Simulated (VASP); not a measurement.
# Hf2Zr2SiC3: accuracy against cost in the plane-wave cutoff and number of MPI ranks, part 3 of 4

How sensitive are energy, pressure and forces of Hf2Zr2SiC3 to the plane-wave cutoff and number of MPI ranks? The series runs use LDA, on a cell relaxed with PBE. The cell is invented: it takes the structure of a Materials Project entry for HfZrC2 (space group 123 there), with some of its atoms replaced by other elements, volume scaled by an estimate. It may not be a known or stable phase.

VASP 6.6.1, plane waves and PAW; the level of theory is named at each step.

So far. Step 4 (Plane-wave cutoff: ENCUT = 240): The series starts at -10.1674 eV an atom and -19.13 GPa, after 15 cycles in 26 s. Step 5 (Plane-wave cutoff: ENCUT = 300): Against the run before the energy moves by -0.28 meV an atom and the pressure by +5.76 GPa, after 15 cycles in 41 s.

### Step 6. Plane-wave cutoff: ENCUT = 360

Level of this step: LDA; plane waves and PAW (Hf_pv, Zr_sv, Si, C); invented cell (VASP).

Contents of INCAR:

```
SYSTEM = Hf2Zr2SiC3
PREC = Accurate
ENCUT = 360
EDIFF = 1E-06
NELM = 100
ISMEAR = -1
SIGMA = 0.05
LREAL = .FALSE.
ALGO = Normal
GGA = CA
LORBIT = 11
LWAVE = .FALSE.
LCHARG = .FALSE.
KPAR = 8
ISIF = 2
```

Contents of POSCAR:

```
Hf2Zr2SiC3
1.0
   -2.4477608928      2.4477608928      4.8145953800
    2.4477608928     -2.4477608928      4.8145953800
    2.4477608928      2.4477608928     -4.8145953800
Hf Zr Si C
2 2 1 3
Direct
    0.0000000000      0.5000000000      0.5000000000
    0.5000000000      0.0000000000      0.5000000000
    0.7339239079      0.7339239079      0.0000000000
    0.2660760921      0.2660760921      0.0000000000
    0.0000000000      0.0000000000      0.0000000000
    0.2500000000      0.7500000000      0.5000000000
    0.7500000000      0.2500000000      0.5000000000
    0.5000000000      0.5000000000      0.0000000000
```

Contents of KPOINTS:

```
Automatic mesh
0
Gamma
7 7 7
0 0 0
```

PAW data sets: Hf_pv, Zr_sv, Si and C (PBE family, release 64).

Command:

```console
mpirun -np 8 vasp_std
```

The program printed:

```text
[... set-up lines as in an earlier step ...]
 entering main loop
       N       E                     dE             d eps       ncg     rms          rms(c)
DAV:   1     0.328137972961E+03    0.32814E+03   -0.26291E+04  2888   0.123E+03
DAV:   2    -0.601920888280E+02   -0.38833E+03   -0.37886E+03  3456   0.359E+02
DAV:   3    -0.897883031799E+02   -0.29596E+02   -0.29079E+02  4600   0.761E+01
DAV:   4    -0.914582080704E+02   -0.16699E+01   -0.16674E+01  4056   0.156E+01
[...]
DAV:  13    -0.813927435910E+02    0.19877E-04   -0.21205E-04  4180   0.688E-02    0.890E-02
DAV:  14    -0.813927406053E+02    0.29858E-05   -0.29152E-05  3872   0.259E-02    0.243E-02
DAV:  15    -0.813927398321E+02    0.77319E-06   -0.63891E-06  3392   0.118E-02
   1 F= -.81392740E+02 E0= -.81387902E+02  d E =-.967586E-02
```

Wall time 33 s (8 MPI ranks of AMD EPYC 7R43, shared host); peak memory 2 GiB.

From OUTCAR (step 6):

```text
  Total       -7.5479340     -7.5479340     -7.5595390      0.0000000      0.0000000      0.0000000
  in kB     -104.8047352   -104.8047352   -104.9658734      0.0000000      0.0000000      0.0000000
  external PRESSURE =    -104.8584479 kB  Pullay stress =       0.0000000 kB

 POSITION                                       TOTAL-FORCE (eV/Angst)
 -----------------------------------------------------------------------------------
      2.44776      0.00000      0.00000        -0.000000     -0.000000      0.000000
      0.00000      2.44776      0.00000        -0.000000     -0.000000     -0.000000
      0.00000      0.00000      7.06709        -0.000000     -0.000000     -0.072664
      0.00000      0.00000      2.56210         0.000000      0.000000      0.072664
      0.00000      0.00000      0.00000        -0.000000     -0.000000      0.000000
      2.44776      0.00000      2.40730        -0.000000     -0.000000      0.000000
      0.00000      2.44776      2.40730        -0.000000     -0.000000     -0.000000
      0.00000      0.00000      4.81460        -0.000000     -0.000000     -0.000000
 -----------------------------------------------------------------------------------
    total drift:                                0.000000      0.000000     -0.000000

  FREE ENERGIE OF THE ION-ELECTRON SYSTEM (eV)
  ---------------------------------------------------
  free  energy   TOTEN  =       -81.3927398321 eV

  energy  without entropy=      -81.3830639712  energy(sigma->0) =      -81.38790190

[... 1 part as in an earlier step ...]

[... 2 further parts left out ...]
[key lines of the parts left out:]
E-fermi :   7.3712
```

Against the run before the energy moves by -5.79 meV an atom and the pressure by +2.89 GPa, after 15 cycles in 33 s.

### Step 7. Plane-wave cutoff: ENCUT = 400

INCAR: that of step 6 with these lines changed.

```diff
@@ -2,3 +2,3 @@
 PREC = Accurate
-ENCUT = 360
+ENCUT = 400
 EDIFF = 1E-06
```

POSCAR is that of step 6.

KPOINTS is that of step 6.

Command:

```console
mpirun -np 8 vasp_std
```

The program printed:

```text
[... set-up lines as in an earlier step ...]
 entering main loop
       N       E                     dE             d eps       ncg     rms          rms(c)
DAV:   1     0.353625740765E+03    0.35363E+03   -0.27879E+04  2880   0.133E+03
DAV:   2    -0.590104506498E+02   -0.41264E+03   -0.40362E+03  3428   0.380E+02
DAV:   3    -0.898309667510E+02   -0.30821E+02   -0.30211E+02  4636   0.788E+01
DAV:   4    -0.915810680085E+02   -0.17501E+01   -0.17471E+01  4052   0.162E+01
[...]
DAV:  13    -0.814092488710E+02    0.19662E-04   -0.20268E-04  3976   0.686E-02    0.868E-02
DAV:  14    -0.814092464289E+02    0.24421E-05   -0.28288E-05  3816   0.270E-02    0.286E-02
DAV:  15    -0.814092456523E+02    0.77659E-06   -0.65015E-06  3396   0.119E-02
   1 F= -.81409246E+02 E0= -.81404409E+02  d E =-.967345E-02
```

It took 52 s on 8 MPI ranks; peak memory 2.1 GiB; 6.8 min of CPU time.

Parts of OUTCAR (step 7):

```text
  Total       -6.8174074     -6.8174074     -6.7733183      0.0000000     -0.0000000      0.0000000
  in kB      -94.6612122    -94.6612122    -94.0490244      0.0000000     -0.0000000      0.0000000
  external PRESSURE =     -94.4571496 kB  Pullay stress =       0.0000000 kB

 POSITION                                       TOTAL-FORCE (eV/Angst)
 -----------------------------------------------------------------------------------
      2.44776      0.00000      0.00000        -0.000000     -0.000000      0.000000
      0.00000      2.44776      0.00000        -0.000000     -0.000000     -0.000000
      0.00000      0.00000      7.06709        -0.000000     -0.000000     -0.074986
      0.00000      0.00000      2.56210         0.000000      0.000000      0.074986
      0.00000      0.00000      0.00000        -0.000000     -0.000000     -0.000000
      2.44776      0.00000      2.40730        -0.000000     -0.000000      0.000000
      0.00000      2.44776      2.40730        -0.000000     -0.000000     -0.000000
      0.00000      0.00000      4.81460        -0.000000     -0.000000      0.000000
 -----------------------------------------------------------------------------------
    total drift:                                0.000000      0.000000     -0.000000

  FREE ENERGIE OF THE ION-ELECTRON SYSTEM (eV)
  ---------------------------------------------------
  free  energy   TOTEN  =       -81.4092456523 eV

  energy  without entropy=      -81.3995722011  energy(sigma->0) =      -81.40440893

[... 1 part as in an earlier step ...]

[... 2 further parts left out ...]
[key lines of the parts left out:]
E-fermi :   7.3690
```

Against the run before the energy moves by -2.06 meV an atom and the pressure by +1.04 GPa, after 15 cycles in 52 s.

### Step 8. Plane-wave cutoff: ENCUT = 460

INCAR: that of step 7 with these lines changed.

```diff
@@ -2,3 +2,3 @@
 PREC = Accurate
-ENCUT = 400
+ENCUT = 460
 EDIFF = 1E-06
```

POSCAR is that of step 7.

KPOINTS is that of step 7.

Command:

```console
mpirun -np 8 vasp_std
```

The program printed:

```text
[... set-up lines as in an earlier step ...]
 entering main loop
       N       E                     dE             d eps       ncg     rms          rms(c)
DAV:   1     0.383754881059E+03    0.38375E+03   -0.29926E+04  2880   0.147E+03
DAV:   2    -0.559625692890E+02   -0.43972E+03   -0.42966E+03  3412   0.402E+02
DAV:   3    -0.896713622326E+02   -0.33709E+02   -0.33001E+02  4472   0.844E+01
DAV:   4    -0.916386190743E+02   -0.19673E+01   -0.19635E+01  4160   0.177E+01
[...]
DAV:  13    -0.814131798058E+02    0.20726E-04   -0.21147E-04  4008   0.712E-02    0.888E-02
DAV:  14    -0.814131775322E+02    0.22736E-05   -0.28453E-05  3776   0.280E-02    0.309E-02
DAV:  15    -0.814131767232E+02    0.80892E-06   -0.68298E-06  3380   0.124E-02
   1 F= -.81413177E+02 E0= -.81408337E+02  d E =-.967924E-02
```

The job ended after 68 s (8 MPI ranks; peak memory 2.4 GiB).

OUTCAR, selected parts (step 8):

```text
  Total       -6.3501166     -6.3501166     -6.2997379      0.0000000     -0.0000000      0.0000000
  in kB      -88.1727757    -88.1727757    -87.4732562      0.0000000     -0.0000000      0.0000000
  external PRESSURE =     -87.9396025 kB  Pullay stress =       0.0000000 kB

 POSITION                                       TOTAL-FORCE (eV/Angst)
 -----------------------------------------------------------------------------------
      2.44776      0.00000      0.00000         0.000000      0.000000      0.000000
      0.00000      2.44776      0.00000         0.000000      0.000000      0.000000
      0.00000      0.00000      7.06709        -0.000000     -0.000000     -0.076059
      0.00000      0.00000      2.56210        -0.000000     -0.000000      0.076059
      0.00000      0.00000      0.00000         0.000000      0.000000      0.000000
      2.44776      0.00000      2.40730         0.000000      0.000000      0.000000
      0.00000      2.44776      2.40730         0.000000      0.000000      0.000000
      0.00000      0.00000      4.81460         0.000000      0.000000      0.000000
 -----------------------------------------------------------------------------------
    total drift:                               -0.000000      0.000000     -0.000000

  FREE ENERGIE OF THE ION-ELECTRON SYSTEM (eV)
  ---------------------------------------------------
  free  energy   TOTEN  =       -81.4131767232 eV

  energy  without entropy=      -81.4034974813  energy(sigma->0) =      -81.40833710

[... 1 part as in an earlier step ...]

[... 2 further parts left out ...]
[key lines of the parts left out:]
E-fermi :   7.3682
```

Against the run before the energy moves by -0.49 meV an atom and the pressure by +0.65 GPa, after 15 cycles in 68 s.

### Step 9. Plane-wave cutoff: ENCUT = 520

INCAR: that of step 8 with these lines changed.

```diff
@@ -2,3 +2,3 @@
 PREC = Accurate
-ENCUT = 460
+ENCUT = 520
 EDIFF = 1E-06
```

POSCAR is that of step 8.

KPOINTS is that of step 8.

Command:

```console
mpirun -np 8 vasp_std
```

The program printed:

```text
[... set-up lines as in an earlier step ...]
 entering main loop
       N       E                     dE             d eps       ncg     rms          rms(c)
DAV:   1     0.411064476602E+03    0.41106E+03   -0.31961E+04  2880   0.161E+03
DAV:   2    -0.534811996912E+02   -0.46455E+03   -0.45481E+03  3392   0.423E+02
DAV:   3    -0.895891670796E+02   -0.36108E+02   -0.35365E+02  4524   0.879E+01
DAV:   4    -0.916364127274E+02   -0.20472E+01   -0.20435E+01  4200   0.182E+01
[...]
DAV:  13    -0.814107257395E+02    0.21631E-04   -0.21947E-04  3980   0.724E-02    0.901E-02
DAV:  14    -0.814107233100E+02    0.24295E-05   -0.29871E-05  3760   0.287E-02    0.282E-02
DAV:  15    -0.814107224824E+02    0.82762E-06   -0.69402E-06  3396   0.123E-02
   1 F= -.81410722E+02 E0= -.81405882E+02  d E =-.968005E-02
```

Run time: 86 s. Hardware: 8 MPI ranks; peak memory 2.9 GiB.

From OUTCAR (step 9):

```text
  Total       -6.2602746     -6.2602746     -6.2087833      0.0000000      0.0000000      0.0000000
  in kB      -86.9252992    -86.9252992    -86.2103320      0.0000000      0.0000000      0.0000000
  external PRESSURE =     -86.6869768 kB  Pullay stress =       0.0000000 kB

 POSITION                                       TOTAL-FORCE (eV/Angst)
 -----------------------------------------------------------------------------------
      2.44776      0.00000      0.00000        -0.000000     -0.000000     -0.000000
      0.00000      2.44776      0.00000        -0.000000     -0.000000      0.000000
      0.00000      0.00000      7.06709        -0.000000     -0.000000     -0.075400
      0.00000      0.00000      2.56210         0.000000      0.000000      0.075400
      0.00000      0.00000      0.00000        -0.000000     -0.000000     -0.000000
      2.44776      0.00000      2.40730        -0.000000     -0.000000      0.000000
      0.00000      2.44776      2.40730        -0.000000     -0.000000     -0.000000
      0.00000      0.00000      4.81460        -0.000000     -0.000000     -0.000000
 -----------------------------------------------------------------------------------
    total drift:                                0.000000      0.000000     -0.000000

  FREE ENERGIE OF THE ION-ELECTRON SYSTEM (eV)
  ---------------------------------------------------
  free  energy   TOTEN  =       -81.4107224824 eV

  energy  without entropy=      -81.4010424366  energy(sigma->0) =      -81.40588246

[... 2 parts as in an earlier step ...]

[... 1 further part left out ...]
[key lines of the parts left out:]
E-fermi :   7.3681
```

Against the run before the energy moves by +0.31 meV an atom and the pressure by +0.13 GPa, after 15 cycles in 86 s.

### Step 10. Plane-wave cutoff: ENCUT = 640

INCAR: that of step 9 with these lines changed.

```diff
@@ -2,3 +2,3 @@
 PREC = Accurate
-ENCUT = 520
+ENCUT = 640
 EDIFF = 1E-06
```

POSCAR is that of step 9.

KPOINTS is that of step 9.

Command:

```console
mpirun -np 8 vasp_std
```

The program printed:

```text
[... set-up lines as in an earlier step ...]
 entering main loop
       N       E                     dE             d eps       ncg     rms          rms(c)
DAV:   1     0.465626732375E+03    0.46563E+03   -0.35978E+04  2880   0.190E+03
DAV:   2    -0.471900749645E+02   -0.51282E+03   -0.50128E+03  3356   0.463E+02
DAV:   3    -0.893037142634E+02   -0.42114E+02   -0.41269E+02  4544   0.968E+01
DAV:   4    -0.916237599964E+02   -0.23200E+01   -0.23149E+01  4184   0.199E+01
[...]
DAV:  13    -0.814108055769E+02    0.22331E-04   -0.22702E-04  3948   0.732E-02    0.917E-02
DAV:  14    -0.814108030843E+02    0.24926E-05   -0.32255E-05  3732   0.298E-02    0.297E-02
DAV:  15    -0.814108022292E+02    0.85505E-06   -0.68188E-06  3372   0.123E-02
   1 F= -.81410802E+02 E0= -.81405963E+02  d E =-.967810E-02
```

It took 1.9 min on 8 MPI ranks; peak memory 3.4 GiB.

Parts of OUTCAR (step 10):

```text
  Total       -6.2902863     -6.2902863     -6.2405449      0.0000000     -0.0000000      0.0000000
  in kB      -87.3420190    -87.3420190    -86.6513489      0.0000000     -0.0000000      0.0000000
  external PRESSURE =     -87.1117956 kB  Pullay stress =       0.0000000 kB

 POSITION                                       TOTAL-FORCE (eV/Angst)
 -----------------------------------------------------------------------------------
      2.44776      0.00000      0.00000        -0.000000     -0.000000      0.000000
      0.00000      2.44776      0.00000        -0.000000     -0.000000      0.000000
      0.00000      0.00000      7.06709        -0.000000     -0.000000     -0.076303
      0.00000      0.00000      2.56210         0.000000      0.000000      0.076303
      0.00000      0.00000      0.00000        -0.000000     -0.000000      0.000000
      2.44776      0.00000      2.40730        -0.000000     -0.000000      0.000000
      0.00000      2.44776      2.40730        -0.000000     -0.000000      0.000000
      0.00000      0.00000      4.81460        -0.000000     -0.000000      0.000000
 -----------------------------------------------------------------------------------
    total drift:                                0.000000      0.000000     -0.000000

  FREE ENERGIE OF THE ION-ELECTRON SYSTEM (eV)
  ---------------------------------------------------
  free  energy   TOTEN  =       -81.4108022292 eV

  energy  without entropy=      -81.4011241327  energy(sigma->0) =      -81.40596318

[... 1 part as in an earlier step ...]

[... 2 further parts left out ...]
[key lines of the parts left out:]
E-fermi :   7.3678
```

Against the run before the energy moves by -0.01 meV an atom and the pressure by -0.04 GPa, after 15 cycles in 1.9 min.

### Step 11. Plane-wave cutoff: ENCUT = 800

INCAR: that of step 10 with these lines changed.

```diff
@@ -2,3 +2,3 @@
 PREC = Accurate
-ENCUT = 640
+ENCUT = 800
 EDIFF = 1E-06
```

POSCAR is that of step 10.

KPOINTS is that of step 10.

Command:

```console
mpirun -np 8 vasp_std
```

The program printed:

```text
[... set-up lines as in an earlier step ...]
 entering main loop
       N       E                     dE             d eps       ncg     rms          rms(c)
DAV:   1     0.513490463638E+03    0.51349E+03   -0.40502E+04  2880   0.226E+03
DAV:   2    -0.418405481969E+02   -0.55533E+03   -0.54261E+03  3300   0.503E+02
DAV:   3    -0.890838735632E+02   -0.47243E+02   -0.46024E+02  4496   0.105E+02
DAV:   4    -0.916186983635E+02   -0.25348E+01   -0.25276E+01  4240   0.212E+01
[...]
DAV:  13    -0.814144763390E+02    0.20743E-04   -0.21284E-04  3956   0.716E-02    0.875E-02
DAV:  14    -0.814144740754E+02    0.22636E-05   -0.29577E-05  3732   0.288E-02    0.325E-02
DAV:  15    -0.814144732506E+02    0.82478E-06   -0.69809E-06  3352   0.128E-02
   1 F= -.81414473E+02 E0= -.81409635E+02  d E =-.967577E-02
```

Elapsed: 2.5 min, on 8 MPI ranks; peak memory 4.3 GiB; 20 min of CPU time.

Parts of OUTCAR (step 11):

```text
  Total       -6.2695148     -6.2695148     -6.2211631      0.0000000     -0.0000000      0.0000000
  in kB      -87.0536014    -87.0536014    -86.3822272      0.0000000     -0.0000000      0.0000000
  external PRESSURE =     -86.8298100 kB  Pullay stress =       0.0000000 kB

 POSITION                                       TOTAL-FORCE (eV/Angst)
 -----------------------------------------------------------------------------------
      2.44776      0.00000      0.00000        -0.000000     -0.000000      0.000000
      0.00000      2.44776      0.00000        -0.000000     -0.000000      0.000000
      0.00000      0.00000      7.06709        -0.000000     -0.000000     -0.077021
      0.00000      0.00000      2.56210         0.000000      0.000000      0.077021
      0.00000      0.00000      0.00000        -0.000000     -0.000000      0.000000
      2.44776      0.00000      2.40730        -0.000000     -0.000000      0.000000
      0.00000      2.44776      2.40730        -0.000000     -0.000000      0.000000
      0.00000      0.00000      4.81460        -0.000000     -0.000000      0.000000
 -----------------------------------------------------------------------------------
    total drift:                                0.000000      0.000000     -0.000000

  FREE ENERGIE OF THE ION-ELECTRON SYSTEM (eV)
  ---------------------------------------------------
  free  energy   TOTEN  =       -81.4144732506 eV

  energy  without entropy=      -81.4047974787  energy(sigma->0) =      -81.40963536

[... 1 part as in an earlier step ...]

[... 2 further parts left out ...]
[key lines of the parts left out:]
E-fermi :   7.3673
```

Against the run before the energy moves by -0.46 meV an atom and the pressure by +0.03 GPa, after 15 cycles in 2.5 min.

### Step 12. The plane-wave cutoff series as a table

This step: convergence of LDA results with the cutoff; plane waves and PAW; invented cell (VASP 6.6.1).

Derived from the runs above.

Differences are taken from the run with ENCUT = 800. Results of the series, by row:

| setting | status | energy less the reference (meV/atom) | pressure (GPa) | largest force difference (meV/Å) | SCF cycles | wall time (s) |
| --- | --- | --- | --- | --- | --- | --- |
| ENCUT = 240 | converged | 8.791 | -19.13 | 2.393 | 15 | 26 |
| ENCUT = 300 | converged | 8.511 | -13.37 | 16.99 | 15 | 41 |
| ENCUT = 360 | converged | 2.717 | -10.49 | 4.357 | 15 | 33 |
| ENCUT = 400 | converged | 0.6533 | -9.446 | 2.035 | 15 | 52 |
| ENCUT = 460 | converged | 0.1623 | -8.794 | 0.962 | 15 | 68 |
| ENCUT = 520 | converged | 0.4691 | -8.669 | 1.621 | 15 | 86 |
| ENCUT = 640 | converged | 0.459 | -8.711 | 0.718 | 15 | 117 |
| ENCUT = 800 | converged | 0 | -8.683 | 0 | 15 | 151 |

(Continued in part 4 of 4.)

[Lines on the potential files, build, host, timing and source positions are cut from VASP's logs without a mark.]

[Logs are printed without paths, hosts, clocks, repeated set-up lines and the standing remarks that a program may print on its own settings, such as how far it seeks lower states.]

[Hosts, paths, dates, database ids (printed as entryN), source tags and the programs' standing remarks are cut or masked in the printed files.]

[A measured line is paired with the nearest computed mode of its activity, which favours agreement.]

[In band tables of VASP the shares of atoms and orbitals are scaled to a sum of 1 inside the atoms' spheres.]
